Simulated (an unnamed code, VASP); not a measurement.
# KZn13 (Fm-3c) in two plane-wave programs, part 3 of 3

Wanted: the spread between two codes on one cell, functional and k mesh. Of the first pair: The structure shown is the start of the unnamed-code relaxation below; VASP solves that cell, so the two are compared at the walk's first step.

VASP 6.6.1 and the unnamed code.

So far. Step 3 (VASP: single point, PBE, start cell, pair 1): The run ends at a pressure of 3.12 GPa, with forces up to 0.092 eV/Å.

### Step 5. The unnamed code: relaxation, PBE

This run makes the geometry at which the two programs are then compared. The cell compared in this pair holds 471.32 Å³, against 450.28 Å³ for the pair before.

The structure compared here is the end of the unnamed-code relaxation.

This is the run of step 2 again, met here at its other cell.

### Step 6. VASP: single point, PBE, relaxed cell, pair 2

The same cell, functional, mesh and smearing now go to VASP, with its own data sets.

The input, INCAR:

```
SYSTEM = KZn13
PREC = Accurate
ENCUT = 500
EDIFF = 1E-06
NELM = 120
ISMEAR = -1
SIGMA = 0.05
LREAL = .FALSE.
ALGO = Normal
GGA = PE
NBANDS = 192
LORBIT = 11
LWAVE = .FALSE.
LCHARG = .FALSE.
ISIF = 2
LASPH = .TRUE.
GGA_COMPAT = .FALSE.
KPAR = 4
```

The input, POSCAR:

```
KZn13
1.0
    0.0000000000      6.1767702547      6.1767702547
    6.1767702547      0.0000000000      6.1767702547
    6.1767702547      6.1767702547      0.0000000000
K Zn
2 26
Direct
    0.2500000000      0.2500000000      0.2500000000
    0.7500000000      0.7500000000      0.7500000000
    0.2994054342      0.9394736586      0.0605263414
    0.7994054342      0.2005945658      0.5605263414
    0.5605263414      0.4394736586      0.7994054342
    0.7994054342      0.4394736586      0.2005945658
    0.4394736586      0.7994054342      0.5605263414
    0.4394736586      0.2005945658      0.7994054342
    0.5605263414      0.7994054342      0.2005945658
    0.0605263414      0.9394736586      0.7005945658
    0.7005945658      0.9394736586      0.2994054342
    0.9394736586      0.7005945658      0.0605263414
    0.7005945658      0.2994054342      0.0605263414
    0.9394736586      0.0605263414      0.2994054342
    0.0605263414      0.2994054342      0.9394736586
    0.2994054342      0.7005945658      0.9394736586
    0.2994054342      0.0605263414      0.7005945658
    0.5605263414      0.2005945658      0.4394736586
    0.2005945658      0.7994054342      0.4394736586
    0.2005945658      0.4394736586      0.5605263414
    0.7994054342      0.5605263414      0.4394736586
    0.4394736586      0.5605263414      0.2005945658
    0.2005945658      0.5605263414      0.7994054342
    0.0605263414      0.7005945658      0.2994054342
    0.9394736586      0.2994054342      0.7005945658
    0.7005945658      0.0605263414      0.9394736586
    0.5000000000      0.5000000000      0.5000000000
    0.0000000000      0.0000000000      0.0000000000
```

The input, KPOINTS:

```
Automatic mesh
0
Gamma
6 6 6
0 0 0
```

The projector-augmented-wave data sets are K_sv and Zn (PBE family, release 64).

On the command line:

```console
> mpirun -np 4 vasp_std
```

The program printed:

```text
[banner, memory and clock lines left out]
running    4 mpi-ranks, on    1 nodes
[...]
[... a notice as in an earlier step ...]

 LDA part: xc-table for (Slater+PW92), standard interpolation
 POSCAR, INCAR and KPOINTS ok, starting setup
[...]
entering main loop
       N       E                     dE             d eps       ncg     rms          rms(c)
DAV:   1     0.323848440394E+04    0.32385E+04   -0.14457E+05  6144   0.254E+03
DAV:   2     0.438354733296E+03   -0.28001E+04   -0.27206E+04  6144   0.625E+02
DAV:   3    -0.582222925712E+01   -0.44418E+03   -0.42963E+03  6176   0.213E+02
DAV:   4    -0.355543721338E+02   -0.29732E+02   -0.29283E+02  6880   0.569E+01
[...]
DAV:  22    -0.329851614910E+02    0.10666E-05   -0.67913E-07  3536   0.112E-02    0.144E-02
DAV:  23    -0.329851598061E+02    0.16849E-05   -0.20546E-06  4216   0.289E-02    0.700E-03
DAV:  24    -0.329851596973E+02    0.10878E-06   -0.19405E-06  3904   0.874E-03
   1 F= -.32985160E+02 E0= -.32970511E+02  d E =-.292978E-01
```

From OUTCAR (step 6):

```text
  Total        0.8547845      0.8547845      0.8547845     -0.0000000     -0.0000000     -0.0000000
  in kB        2.9057141      2.9057141      2.9057141     -0.0000000     -0.0000000     -0.0000000
  external PRESSURE =       2.9057141 kB  Pullay stress =       0.0000000 kB

 POSITION                                       TOTAL-FORCE (eV/Angst)
 -----------------------------------------------------------------------------------
      3.08839      3.08839      3.08839        -0.000000     -0.000000      0.000000
      9.26516      9.26516      9.26516        -0.000000      0.000000     -0.000000
      6.17677      2.22322      7.65227        -0.000000      0.002611      0.001344
      4.70127      8.39999      6.17677        -0.001344      0.002611      0.000000
      7.65227      8.39999      6.17677         0.001344      0.002611      0.000000
      3.95355      6.17677      7.65227        -0.002611      0.000000      0.001344
      8.39999      6.17677      7.65227         0.002611      0.000000      0.001344
      6.17677      7.65227      3.95355        -0.000000      0.001344     -0.002611
      6.17677      4.70127      8.39999        -0.000000     -0.001344      0.002611
     10.13032      4.70127      6.17677        -0.002611     -0.001344      0.000000
      7.65227      6.17677     10.13032         0.001344      0.000000     -0.002611
      4.70127      6.17677     10.13032        -0.001344      0.000000     -0.002611
      2.22322      4.70127      6.17677         0.002611     -0.001344      0.000000
      2.22322      7.65227      6.17677         0.002611      0.001344      0.000000
[...]
-----------------------------------------------------------------------------------
    total drift:                                0.000000      0.000000      0.000000

  FREE ENERGIE OF THE ION-ELECTRON SYSTEM (eV)
  ---------------------------------------------------
  free  energy   TOTEN  =       -32.9851596973 eV

  energy  without entropy=      -32.9558619331  energy(sigma->0) =      -32.97051082

[... 1 part as in an earlier step ...]

[... 2 further parts left out ...]
[key lines of the parts left out:]
E-fermi :   2.4658
```

The run ends at a pressure of 0.29 GPa, with forces up to 0.0029 eV/Å.

### Step 7. Side by side

What differs besides the data sets and the points named for the pairs above, as far as they apply: the cutoff is 420 eV in the unnamed code and 500 eV in VASP; the unnamed code's pressure holds a Pulay correction, VASP's none. Total energies have different zeros and are not compared.

The two programs side by side:

```csv
quantity,unnamed code,VASP,difference
pressure (GPa),0.00,0.29,-0.29
```

The largest component of a force difference here is 3 meV/Å.

### Step 8. What came out

* r.m.s. force difference (single point, PBE, start cell, pair 1): 3.1 meV/Å
* difference in pressure (single point, PBE, relaxed cell, pair 2): -0.29 GPa

What this shows: The difference in pressure is -0.29 GPa (single point, PBE, relaxed cell, pair 2), within the 1 GPa picked in this series as the mark of a large difference. Such differences can come from data sets, numerical settings and the points named under the comparisons, not from the functional's error against experiment.

[Lines on the potential files, build, host, timing and source positions are cut from VASP's logs without a mark.]

[Logs are printed without paths, hosts, clocks, repeated set-up lines and the standing remarks that a program may print on its own settings, such as how far it seeks lower states.]

[Hosts, paths, dates, database ids (printed as entryN), source tags and the programs' standing remarks are cut or masked in the printed files.]

[VASP runs that did not converge can be left out without a line of their own.]
